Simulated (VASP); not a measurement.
# DyCu5 (F-43m) in VASP: single point with PBE

Aim: the single point of DyCu5 with PBE.

Everything below comes from runs of VASP 6.6.1. Logs are shortened: lines on timing, memory, paths and dates and some standing lists are left out, and cuts for length are marked.

## (1) The cell of the first run

Symmetry: F-43m, No. 216, cubic system. Conventional cell: a = 6.970 Å, b = 6.970 Å, c = 6.970 Å, α = 90.00°, β = 90.00°, γ = 90.00°. Cu (site symmetry 3m) has 9 Cu at 2.46 to 2.89 Å and 3 Dy at 2.89 Å within 3.3 Å. Cu (site symmetry -43m) has 12 Cu at 2.89 Å and 4 Dy at 3.02 Å within 3.8 Å. Within 3.8 Å of Dy (site symmetry -43m) lie 16 Cu at 2.89 to 3.02 Å.

## (2) Single point, PBE, collinear spin, ferromagnetic start

INCAR

```
ALGO     = Normal         # electronic algorithm
EDIFF    = 1E-6           # SCF threshold, eV
ENCUT    = 520            # plane-wave cutoff, eV
GGA      = PE             # functional
ISIF     = 2              # what is computed and relaxed
ISMEAR   = -1             # smearing method
ISPIN    = 2              # spin polarisation
LASPH    = True           # aspherical terms in the spheres
LCHARG   = False          # write CHGCAR
LMAXMIX  = 6              # l up to which the mixer works
LORBIT   = 11             # projections on sites
LREAL    = False          # projectors in reciprocal space
LWAVE    = False          # write WAVECAR
MAGMOM   = 0 0 0 0 0 4.7  # initial moments
NBANDS   = 50             # bands
NELM     = 150            # most SCF steps
PREC     = Accurate       # precision mode
SIGMA    = 0.0634         # smearing width, eV
```

KPOINTS

```
k-points
0
Gamma
  5 5 5
```

POSCAR

```
DyCu5
1.0
    0.0000000000      3.4848355200      3.4848355200
    3.4848355200      0.0000000000      3.4848355200
    3.4848355200      3.4848355200      0.0000000000
Cu Dy
5 1
Direct
    0.6250000000      0.6250000000      0.6250000000
    0.1250000000      0.6250000000      0.6250000000
    0.6250000000      0.6250000000      0.1250000000
    0.6250000000      0.1250000000      0.6250000000
    0.2500000000      0.2500000000      0.2500000000
    0.0000000000      0.0000000000      0.0000000000
```

Potentials or basis: VASP PAW PBE potentials, release 64 (Cu, Dy).

Started as:

```console
> cat potpaw_PBE.64/Cu/POTCAR potpaw_PBE.64/Dy/POTCAR > POTCAR
> mpirun -np 1 vasp_std > vasp.out
```

OUTCAR:

```text
EDIFF = 1E-6
   ENCUT = 520
   GGA = PE
   ISIF = 2
   ISMEAR = -1
   ISPIN = 2
   LASPH = True
   LORBIT = 11
   LREAL = False
   NELM = 150
   PREC = Accurate

 ion  position               nearest neighbor table
   1  0.625  0.625  0.625-   2 2.46   3 2.46   4 2.46   3 2.46   4 2.46   2 2.46   6 2.89   6 2.89
                             6 2.89
   2  0.125  0.625  0.625-   1 2.46   3 2.46   4 2.46   1 2.46   3 2.46   4 2.46   6 2.89   6 2.89
                             6 2.89
   3  0.625  0.625  0.125-   1 2.46   1 2.46   2 2.46   4 2.46   4 2.46   2 2.46   6 2.89   6 2.89
                             6 2.89
   4  0.625  0.125  0.625-   1 2.46   3 2.46   1 2.46   2 2.46   3 2.46   2 2.46   6 2.89   6 2.89
                             6 2.89
   5  0.250  0.250  0.250-   6 3.02   6 3.02   6 3.02   6 3.02
   6  0.000  0.000  0.000-   2 2.89   3 2.89   4 2.89   1 2.89   2 2.89   3 2.89   1 2.89   2 2.89
                             4 2.89   1 2.89   3 2.89   4 2.89   5 3.02   5 3.02   5 3.02   5 3.02

  LATTYP: Found a face centered cubic cell.
 ALAT       =     6.9696710400

  Lattice vectors:

 A1 = (   0.0000000000,   3.4848355200,   3.4848355200)
 A2 = (   3.4848355200,   0.0000000000,   3.4848355200)
 A3 = (   3.4848355200,   3.4848355200,   0.0000000000)

Analysis of symmetry for initial positions (statically):
=====================================================================
 Subroutine PRICEL returns:
 Original cell was already a primitive cell.

 Routine SETGRP: Setting up the symmetry group for a
 face centered cubic supercell.

 Subroutine GETGRP returns: Found 24 space group operations
 (whereof 24 operations were pure point group operations)
 out of a pool of 48 trial point group operations.

The static configuration has the point symmetry T_d .

Analysis of symmetry for dynamics (positions and initial velocities):
=====================================================================
 Subroutine PRICEL returns:
 Original cell was already a primitive cell.

 Routine SETGRP: Setting up the symmetry group for a
 face centered cubic supercell.

 Subroutine GETGRP returns: Found 24 space group operations
 (whereof 24 operations were pure point group operations)
 out of a pool of 48 trial point group operations.

The dynamic configuration has the point symmetry T_d .

Analysis of structural, dynamic, and magnetic symmetry:
=====================================================================
 Subroutine PRICEL returns:
 Original cell was already a primitive cell.

 Routine SETGRP: Setting up the symmetry group for a
 face centered cubic supercell.

 Subroutine GETGRP returns: Found 24 space group operations
 (whereof 24 operations were pure point group operations)
 out of a pool of 48 trial point group operations.

The overall configuration has the point symmetry T_d .

 Subroutine INISYM returns: Found 24 space group operations
 (whereof 24 operations are pure point group operations),
 and found     1 'primitive' translations

----------------------------------------------------------------------------------------

                                     Primitive cell

  volume of cell :      84.6402

  direct lattice vectors                    reciprocal lattice vectors
     0.000000000  3.484835520  3.484835520    -0.143478795  0.143478795  0.143478795
     3.484835520  0.000000000  3.484835520     0.143478795 -0.143478795  0.143478795
     3.484835520  3.484835520  0.000000000     0.143478795  0.143478795 -0.143478795

  length of vectors
     4.928301655  4.928301655  4.928301655     0.248512562  0.248512562  0.248512562

  position of ions in fractional coordinates (direct lattice)
     0.625000000  0.625000000  0.625000000
     0.125000000  0.625000000  0.625000000
     0.625000000  0.625000000  0.125000000
     0.625000000  0.125000000  0.625000000
     0.250000000  0.250000000  0.250000000
     0.000000000  0.000000000  0.000000000

  ion indices of the primitive-cell ions
   primitive index   ion index
                 1           1
                 2           2
                 3           3
                 4           4
                 5           5
                 6           6

----------------------------------------------------------------------------------------

 KPOINTS: k-points

Automatic generation of k-mesh.
 Grid dimensions read from file:
 generate k-points for:    5    5    5

 Generating k-lattice:

  Cartesian coordinates                     Fractional coordinates (reciprocal lattice)
    -0.028695759  0.028695759  0.028695759     0.200000000  0.000000000  0.000000000
     0.028695759 -0.028695759  0.028695759     0.000000000  0.200000000  0.000000000
     0.028695759  0.028695759 -0.028695759     0.000000000  0.000000000  0.200000000

  Length of vectors
     0.049702512  0.049702512  0.049702512

  Shift w.r.t. Gamma in fractional coordinates (k-lattice)
     0.000000000  0.000000000  0.000000000

 Subroutine IBZKPT returns following result:
 ===========================================

 Found     10 irreducible k-points:

 Following reciprocal coordinates:
            Coordinates               Weight
  0.000000  0.000000  0.000000      1.000000
  0.200000  0.000000  0.000000      8.000000
  0.400000  0.000000  0.000000      8.000000
  0.200000  0.200000  0.000000      6.000000
  0.400000  0.200000  0.000000     24.000000
 -0.400000  0.200000  0.000000     24.000000
 -0.200000  0.200000  0.000000     12.000000
  0.400000  0.400000  0.000000      6.000000
 -0.400000  0.400000  0.000000     12.000000
 -0.400000  0.400000  0.200000     24.000000
   k-points           NKPTS =     10   k-points in BZ     NKDIM =     10   number of bands    NBANDS=     50
   number of dos      NEDOS =    301   number of ions     NIONS =      6
   total plane-waves  NPLWV =  64000
   dimension x,y,z NGX =    40 NGY =   40 NGZ =   40
   dimension x,y,z NGXF=    80 NGYF=   80 NGZF=   80
   ions per type =               5   1
   NGX,Y,Z   is equivalent  to a cutoff of  13.49, 13.49, 13.49 a.u.
   NGXF,Y,Z  is equivalent  to a cutoff of  26.99, 26.99, 26.99 a.u.
 SYSTEM =  unknown system
   PREC   = accura    normal or accurate (medium, high low for compatibility)
   ISTART =      0    job   : 0-new  1-cont  2-samecut
   ICHARG =      2    charge: 1-file 2-atom 10-const
   ISPIN  =      2    spin polarized calculation?
   LNONCOLLINEAR =      F non collinear calculations
   LSORBIT =      F    spin-orbit coupling
   LASPH  =      T    aspherical Exc in radial PAW
   ENCUT  =  520.0 eV  38.22 Ry    6.18 a.u.   9.16  9.16  9.16*2*pi/ulx,y,z
   NELM   =    150;   NELMIN=  2; NELMDL= -5     # of ELM steps
   EDIFF  = 0.1E-05   stopping-criterion for ELM
   LREAL  =      F    real-space projection
   EDIFFG = 0.1E-04   stopping-criterion for IOM
   NSW    =      0    number of steps for IOM
   IBRION =     -1    ionic relax: 0-MD 1-quasi-New 2-CG
   NFREE  =      0    steps in history (QN), initial steepest desc. (CG)
   ISIF   =      2    stress and relaxation
   ISYM   =      2    0-nonsym 1-usesym 2-fastsym
   POTIM  = 0.5000    time-step for ionic-motion
   TEBEG  =    0.0;   TEEND  =   0.0 temperature during run
   PSTRESS=    0.0 pullay stress
   NELECT =      75.0000    total number of electrons
   NUPDOWN=      -1.0000    fix difference up-down
   EMIN   =  10.00;   EMAX   =-10.00  energy-range for DOS
   EFERMI =   0.00;   METHOD = LEGACY
   ISMEAR =    -1;   SIGMA  =   0.06  broadening in eV -4-tet -1-fermi 0-gaus
   EFERMI_NEDOS =   21; number of points for ismear=-14 and -15
   IALGO  =     38    algorithm
   IMIX   =      4    mixing-type and parameters
     AMIX     =   0.40;   BMIX     =  1.00
     AMIX_MAG =   1.60;   BMIX_MAG =  1.00
  volume/ion in A,a.u.               =      14.11        95.20
  Fermi-wavevector in a.u.,A,eV,Ry     =   1.572424  2.971450 33.640635  2.472517
  Thomas-Fermi vector in A             =   2.673860
   LORBIT       =     11    0 simple, 1 ext, 2 COOP (PROOUT), +10 PAW based schemes
   GGA     = PE    functional components
   LHFCALC =     F    Hartree Fock is set to
   AEXX    =    0.0000 exact exchange contribution
   IVDW    =     0    specifies the selected vdW correction
   LEPSILON=     F    determine dielectric tensor
   LRPA    =     F    only Hartree local field effects (RPA)
 spin polarized calculation
  energy-cutoff  :      520.00
  volume of cell :       84.64
 maximum number of plane-waves:      2289
 NGX is ok and might be reduce to    40
   NGX = 19   NGY = 19   NGZ = 19

 number of electron      74.9999944 magnetization       4.8099185

 Free energy of the ion-electron system (eV)
  ---------------------------------------------------
  ext. energy  EPLUGINS =         0.00000000
  ---------------------------------------------------
  free energy    TOTEN  =       -27.22245473 eV

  energy without entropy =      -27.04287467  energy(sigma->0) =      -27.13266470

 E-fermi :   6.4580     XC(G=0): -12.2650

 val. band max:        6.4447268488   @ k =   0.4000   0.0000   0.0000
 cond. band min:       6.4667354856   @ k =  -0.4000   0.4000   0.2000
 fundamental gap:      0.0220086368
 Fermi energy:         6.4579537810

 spin component 1

 k-point     1 :       0.0000    0.0000    0.0000
  band No.  band energies     occupation
      1     -40.3717      1.00000
      2     -16.2082      1.00000
      3     -16.2082      1.00000
      4     -16.2082      1.00000
      5      -2.0905      1.00000
      6       1.2871      1.00000
[... 41 lines left out ...]
     48      14.0373      0.00000
     49      14.0373      0.00000
[... 466 lines left out ...]
     48      13.9165      0.00000
     49      14.7276      0.00000
 Fermi energy:         6.4579537810

 spin component 2

 k-point     1 :       0.0000    0.0000    0.0000
  band No.  band energies     occupation
      1     -38.2689      1.00000
      2     -14.7374      1.00000
      3     -14.7374      1.00000
      4     -14.7374      1.00000
      5      -2.0446      1.00000
      6       1.3061      1.00000
[... 41 lines left out ...]
     48      14.1972      0.00000
     49      14.1973      0.00000
[... 466 lines left out ...]
     48      14.2200      0.00000
     49      15.0095      0.00000
 [bands above 49 left out]

------------------------ aborting loop because EDIFF is reached ----------------------------------------

  FORCE on cell =-STRESS in cart. coord.  units (eV):
  Direction    XX          YY          ZZ          XY          YZ          ZX
  --------------------------------------------------------------------------------------
  -------------------------------------------------------------------------------------
  Total        2.6038436      2.6038436      2.6038436      0.0000000      0.0000000     -0.0000000
  in kB       49.2888437     49.2888437     49.2888437      0.0000000      0.0000000     -0.0000000
  external PRESSURE =      49.2888437 kB  Pullay stress =       0.0000000 kB

 VOLUME and BASIS-vectors are now :
 -----------------------------------------------------------------------------
  energy-cutoff  :      520.00
  volume of cell :       84.64
      direct lattice vectors                 reciprocal lattice vectors
     0.000000000  3.484835520  3.484835520    -0.143478795  0.143478795  0.143478795
     3.484835520  0.000000000  3.484835520     0.143478795 -0.143478795  0.143478795
     3.484835520  3.484835520  0.000000000     0.143478795  0.143478795 -0.143478795

 POSITION                                       TOTAL-FORCE (eV/Angst)
 -----------------------------------------------------------------------------------
      4.35604      4.35604      4.35604        -0.199931     -0.199931     -0.199931
      4.35604      2.61363      2.61363        -0.199931      0.199931      0.199931
      2.61363      2.61363      4.35604         0.199931      0.199931     -0.199931
      2.61363      4.35604      2.61363         0.199931     -0.199931      0.199931
      1.74242      1.74242      1.74242        -0.000000      0.000000     -0.000000
      0.00000      0.00000      0.00000        -0.000000      0.000000     -0.000000
 -----------------------------------------------------------------------------------
    total drift:                                0.000000      0.000000      0.000000

  FREE ENERGIE OF THE ION-ELECTRON SYSTEM (eV)
  ---------------------------------------------------
  free  energy   TOTEN  =       -27.2224547327 eV

  energy  without entropy=      -27.0428746741  energy(sigma->0) =      -27.13266470

 total charge

# of ion       s       p       d       f       tot
--------------------------------------------------
    1        0.499   0.400   9.148   0.000  10.046
    2        0.499   0.400   9.148   0.000  10.046
    3        0.499   0.400   9.148   0.000  10.046
    4        0.499   0.400   9.148   0.000  10.046
    5        0.420   0.284   9.152   0.000   9.856
    6        2.124   5.872   0.633   9.202  17.831
--------------------------------------------------
tot          4.539   7.756  46.376   9.202  67.873

 magnetization (x)

# of ion       s       p       d       f       tot
--------------------------------------------------
    1       -0.000  -0.001   0.007   0.000   0.006
    2       -0.000  -0.001   0.007   0.000   0.006
    3       -0.000  -0.001   0.007   0.000   0.006
    4       -0.000  -0.001   0.007   0.000   0.006
    5       -0.006  -0.000   0.000   0.000  -0.006
    6        0.007  -0.053   0.052   4.680   4.686
--------------------------------------------------
tot         -0.000  -0.057   0.081   4.680   4.704
```

Wall time 4.1 min (1 thread of AMD EPYC 9R45 (Zen 5), shared host); peak memory 0.3 GiB.

Results:

```
Free energy                                           : -27.2225 eV
Pressure                                              : 4.9 GPa
Net moment                                            : 4.81 μB per cell
Site moments                                          : Cu +0.01, -0.01 (each value once); Dy +4.69 μB
Valence electrons inside the program's atomic spheres : Cu 10.05, 9.86 (each value once); Dy 17.83
```

Caveat: the magnetic or orbital state may not be the lowest; the cell stands under pressure; spin-orbit coupling is left out, which moves the levels of the heavy elements; semilocal functionals describe open f shells poorly, which spoils levels, moments and volumes. The state reached can hang on the start; a lower one may exist.
